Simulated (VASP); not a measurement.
# Tl3Ga (Fm-3m) in VASP: notebook

The runs below take Tl3Ga through single point, with PBEsol.

Program: VASP 6.6.1. These are calculated values, not measurements. Logs are shortened: lines on timing, memory, paths and dates and some standing lists are left out, and cuts for length are marked.

## (1) Starting point

It takes space group Fm-3m (No. 225, cubic). Conventional cell: a = 7.755 Å, b = 7.755 Å, c = 7.755 Å, α = 90.00°, β = 90.00°, γ = 90.00°. Around Tl (site symmetry -43m) lie 4 Tl at 3.36 Å and 4 Ga at 3.36 Å. Tl (site symmetry m-3m) has 8 Tl at 3.36 Å as nearest neighbours. Ga (site symmetry m-3m) is surrounded by 8 Tl at 3.36 Å.

The cell comes from a database or a generator and needn't be the stable form of this composition.

## (2) Single point, PBEsol

Input file INCAR:

```
PREC = Accurate ; ENCUT = 520
EDIFF = 1E-6 ; ISMEAR = -1
SIGMA = 0.1 ; LREAL = F
LASPH = T ; NELM = 60
ALGO = Normal ; ISIF = 2
LWAVE = F ; LCHARG = F
GGA = PS ; NBANDS = 34
```

Input file KPOINTS:

```
regular mesh
0
Gamma
  6 6 6
```

Input file POSCAR:

```
Tl3Ga
1.0
    0.0000000000      3.8773910000      3.8773910000
    3.8773910000      0.0000000000      3.8773910000
    3.8773910000      3.8773910000      0.0000000000
Tl Ga
3 1
Direct
    0.2500000000      0.2500000000      0.2500000000
    0.7500000000      0.7500000000      0.7500000000
    0.5000000000      0.5000000000      0.5000000000
    0.0000000000      0.0000000000      0.0000000000
```

Potentials or basis: VASP PAW PBE potentials, release 64 (Tl_d, Ga_d).

On the command line:

```console
cat potpaw_PBE.64/Tl_d/POTCAR potpaw_PBE.64/Ga_d/POTCAR > POTCAR
mpirun -np 1 vasp_std > vasp.out
```

OUTCAR:

```text
PREC = Accurate
   ENCUT = 520
   EDIFF = 1E-6
   ISMEAR = -1
   LREAL = F
   LASPH = T
   NELM = 60
   ISIF = 2
   GGA = PS

 ion  position               nearest neighbor table
   1  0.250  0.250  0.250-   3 3.36   4 3.36   4 3.36   4 3.36   4 3.36   3 3.36   3 3.36   3 3.36
                             2 3.88   2 3.88   2 3.88   2 3.88   2 3.88   2 3.88
   2  0.750  0.750  0.750-   3 3.36   4 3.36   3 3.36   3 3.36   3 3.36   4 3.36   4 3.36   4 3.36
                             1 3.88   1 3.88   1 3.88   1 3.88   1 3.88   1 3.88
   3  0.500  0.500  0.500-   1 3.36   2 3.36   1 3.36   1 3.36   1 3.36   2 3.36   2 3.36   2 3.36

   4  0.000  0.000  0.000-   1 3.36   2 3.36   2 3.36   2 3.36   2 3.36   1 3.36   1 3.36   1 3.36

  LATTYP: Found a face centered cubic cell.
 ALAT       =     7.7547820000

  Lattice vectors:

 A1 = (   0.0000000000,   3.8773910000,   3.8773910000)
 A2 = (   3.8773910000,   0.0000000000,   3.8773910000)
 A3 = (   3.8773910000,   3.8773910000,   0.0000000000)

Analysis of symmetry for initial positions (statically):
=====================================================================
 Subroutine PRICEL returns:
 Original cell was already a primitive cell.

 Routine SETGRP: Setting up the symmetry group for a
 face centered cubic supercell.

 Subroutine GETGRP returns: Found 48 space group operations
 (whereof 48 operations were pure point group operations)
 out of a pool of 48 trial point group operations.

The static configuration has the point symmetry O_h .

Analysis of symmetry for dynamics (positions and initial velocities):
=====================================================================
 Subroutine PRICEL returns:
 Original cell was already a primitive cell.

 Routine SETGRP: Setting up the symmetry group for a
 face centered cubic supercell.

 Subroutine GETGRP returns: Found 48 space group operations
 (whereof 48 operations were pure point group operations)
 out of a pool of 48 trial point group operations.

The dynamic configuration has the point symmetry O_h .

 Subroutine INISYM returns: Found 48 space group operations
 (whereof 48 operations are pure point group operations),
 and found     1 'primitive' translations

----------------------------------------------------------------------------------------

                                     Primitive cell
[... 84 lines left out ...]
   ENCUT  =  520.0 eV  38.22 Ry    6.18 a.u.  10.20 10.20 10.20*2*pi/ulx,y,z
   NELM   =     60;   NELMIN=  2; NELMDL= -5     # of ELM steps
   EDIFF  = 0.1E-05   stopping-criterion for ELM
   LREAL  =      F    real-space projection
   EDIFFG = 0.1E-04   stopping-criterion for IOM
   NSW    =      0    number of steps for IOM
   IBRION =     -1    ionic relax: 0-MD 1-quasi-New 2-CG
   NFREE  =      0    steps in history (QN), initial steepest desc. (CG)
   ISIF   =      2    stress and relaxation
   ISYM   =      2    0-nonsym 1-usesym 2-fastsym
   POTIM  = 0.5000    time-step for ionic-motion
   TEBEG  =    0.0;   TEEND  =   0.0 temperature during run
   PSTRESS=    0.0 pullay stress
   NELECT =      52.0000    total number of electrons
   NUPDOWN=      -1.0000    fix difference up-down
   EMIN   =  10.00;   EMAX   =-10.00  energy-range for DOS
   EFERMI =   0.00;   METHOD = LEGACY
   ISMEAR =    -1;   SIGMA  =   0.10  broadening in eV -4-tet -1-fermi 0-gaus
   EFERMI_NEDOS =   21; number of points for ismear=-14 and -15
   IALGO  =     38    algorithm
   IMIX   =      4    mixing-type and parameters
     AMIX     =   0.40;   BMIX     =  1.00
     AMIX_MAG =   1.60;   BMIX_MAG =  1.00
  volume/ion in A,a.u.               =      29.15       196.69
  Fermi-wavevector in a.u.,A,eV,Ry     =   1.250815  2.363697 21.286828  1.564538
  Thomas-Fermi vector in A             =   2.384791
   LORBIT       =      0    0 simple, 1 ext, 2 COOP (PROOUT), +10 PAW based schemes
   GGA     = PS    functional components
   LHFCALC =     F    Hartree Fock is set to
   AEXX    =    0.0000 exact exchange contribution
   IVDW    =     0    specifies the selected vdW correction
   LEPSILON=     F    determine dielectric tensor
   LRPA    =     F    only Hartree local field effects (RPA)
 non-spin polarized calculation
  energy-cutoff  :      520.00
  volume of cell :      116.59
 maximum number of plane-waves:      3158
 NGX is ok and might be reduce to    42
   NGX = 21   NGY = 21   NGZ = 21

 number of electron      52.0000007 magnetization

 Free energy of the ion-electron system (eV)
  ---------------------------------------------------
  ext. energy  EPLUGINS =         0.00000000
  ---------------------------------------------------
  free energy    TOTEN  =       -10.89075231 eV

  energy without entropy =      -10.83040817  energy(sigma->0) =      -10.86058024

 E-fermi :   5.0886     XC(G=0):  -9.9979

 val. band max:        5.0684016973   @ k =   0.1667   0.0000   0.0000
 cond. band min:       5.1143013674   @ k =  -0.1667   0.1667   0.0000
 fundamental gap:      0.0458996701
 Fermi energy:         5.0885516484

 k-point     1 :       0.0000    0.0000    0.0000
  band No.  band energies     occupation
      1      -9.6353      2.00000
      2      -9.6353      2.00000
      3      -9.6353      2.00000
      4      -9.6284      2.00000
      5      -9.6284      2.00000
      6      -6.3929      2.00000
[... 581 lines left out ...]
     33      10.8260      0.00000
     34      11.1441      0.00000

------------------------ aborting loop because EDIFF is reached ----------------------------------------

  FORCE on cell =-STRESS in cart. coord.  units (eV):
  Direction    XX          YY          ZZ          XY          YZ          ZX
  --------------------------------------------------------------------------------------
  -------------------------------------------------------------------------------------
  Total       -2.4191897     -2.4191897     -2.4191897     -0.0000000      0.0000000     -0.0000000
  in kB      -33.2454119    -33.2454119    -33.2454119     -0.0000000      0.0000000     -0.0000000
  external PRESSURE =     -33.2454119 kB  Pullay stress =       0.0000000 kB

 VOLUME and BASIS-vectors are now :
 -----------------------------------------------------------------------------
  energy-cutoff  :      520.00
  volume of cell :      116.59
      direct lattice vectors                 reciprocal lattice vectors
     0.000000000  3.877391000  3.877391000    -0.128952690  0.128952690  0.128952690
     3.877391000  0.000000000  3.877391000     0.128952690 -0.128952690  0.128952690
     3.877391000  3.877391000  0.000000000     0.128952690  0.128952690 -0.128952690

 POSITION                                       TOTAL-FORCE (eV/Angst)
 -----------------------------------------------------------------------------------
      1.93870      1.93870      1.93870        -0.000000     -0.000000     -0.000000
      5.81609      5.81609      5.81609         0.000000      0.000000      0.000000
      3.87739      3.87739      3.87739        -0.000000     -0.000000     -0.000000
      0.00000      0.00000      0.00000        -0.000000     -0.000000     -0.000000
 -----------------------------------------------------------------------------------
    total drift:                               -0.000000     -0.000000      0.000000

  FREE ENERGIE OF THE ION-ELECTRON SYSTEM (eV)
  ---------------------------------------------------
  free  energy   TOTEN  =       -10.8907523144 eV

  energy  without entropy=      -10.8304081699  energy(sigma->0) =      -10.86058024
```

OSZICAR:

```text
N       E                     dE             d eps       ncg     rms          rms(c)
DAV:   1     0.375956639516E+03    0.37596E+03   -0.26178E+04  1180   0.183E+03
DAV:   2     0.191631225260E+02   -0.35679E+03   -0.34379E+03  1136   0.438E+02
DAV:   3    -0.102258468733E+02   -0.29389E+02   -0.28993E+02  1260   0.106E+02
DAV:   4    -0.110008427613E+02   -0.77500E+00   -0.77216E+00  1176   0.170E+01
DAV:   5    -0.110164494147E+02   -0.15607E-01   -0.15605E-01  1380   0.254E+00    0.334E+00
DAV:   6    -0.109098008502E+02    0.10665E+00   -0.22036E-01  1224   0.318E+00    0.238E+00
DAV:   7    -0.108921392351E+02    0.17662E-01   -0.66245E-02  1210   0.163E+00    0.107E+00
DAV:   8    -0.108907516152E+02    0.13876E-02   -0.37174E-03  1182   0.453E-01    0.747E-02
DAV:   9    -0.108907474144E+02    0.42008E-05   -0.14415E-04  1318   0.820E-02    0.152E-02
DAV:  10    -0.108907522492E+02   -0.48348E-05   -0.13911E-05  1316   0.253E-02    0.114E-02
DAV:  11    -0.108907523144E+02   -0.65201E-07   -0.89996E-07   708   0.703E-03
   1 F= -.10890752E+02 E0= -.10860580E+02  d E =-.603441E-01
```

Wall time 37 s (1 thread of Intel Xeon Platinum 8488C (Sapphire Rapids), shared host); peak memory 0.27 GiB.

What came out:

```
Free energy            : -10.8908 eV
Pressure               : -3.3 GPa
Band gap on the k mesh : none (metal or under the smearing width)
```

Caveat: the PAW data sets were made with another functional, which shifts forces and pressure a little.

## (3) Single point, PBEsol

Input file INCAR:

```
SYSTEM = Tl3Ga
PREC = Accurate
ENCUT = 520
EDIFF = 1E-6
ISMEAR = -1
SIGMA = 0.1
LREAL = .False.
LASPH = .True.
NELM = 60
ALGO = Normal
ISIF = 2
LWAVE = .False.
LCHARG = .False.
GGA = PS
NBANDS = 34
```

Input file KPOINTS:

```
regular mesh
0
Gamma
  6 6 6
  0 0 0
```

POSCAR is that of step 2.

Potentials or basis: VASP PAW PBE potentials, release 64 (Tl_d, Ga_d).

On the command line:

```console
cat potpaw_PBE.64/Tl_d/POTCAR potpaw_PBE.64/Ga_d/POTCAR > POTCAR
mpirun -np 1 vasp_std > vasp.out
```

Wall time 35 s (1 thread of Intel Xeon Platinum 8488C (Sapphire Rapids), shared host); peak memory 0.27 GiB.

Results (log left out):

```yaml
Free_energy: -10.8908 eV
Pressure: -3.3 GPa
Band_gap_on_the_k_mesh: none (metal or under the smearing width)
```

Levels at points of the mesh, in eV from the Fermi level:
```csv
k point,band 23,band 24,band 25,band 26,band 27,band 28,band 29,band 30
"(0.00, 0.00, 0.00)",-3.86,-1.53,0.71,0.71,0.71,0.73,0.73,0.73
"(0.50, 0.00, 0.00)",-3.82,-3.69,-0.18,-0.18,-0.13,-0.13,2.48,2.65
"(0.50, 0.50, 0.00)",-4.98,-4.57,-2.45,-2.45,3.48,3.63,4.41,4.41
```

Caveat: the PAW data sets were made with another functional, which shifts forces and pressure a little. Spin-orbit coupling is left out, which matters for the levels of Tl.
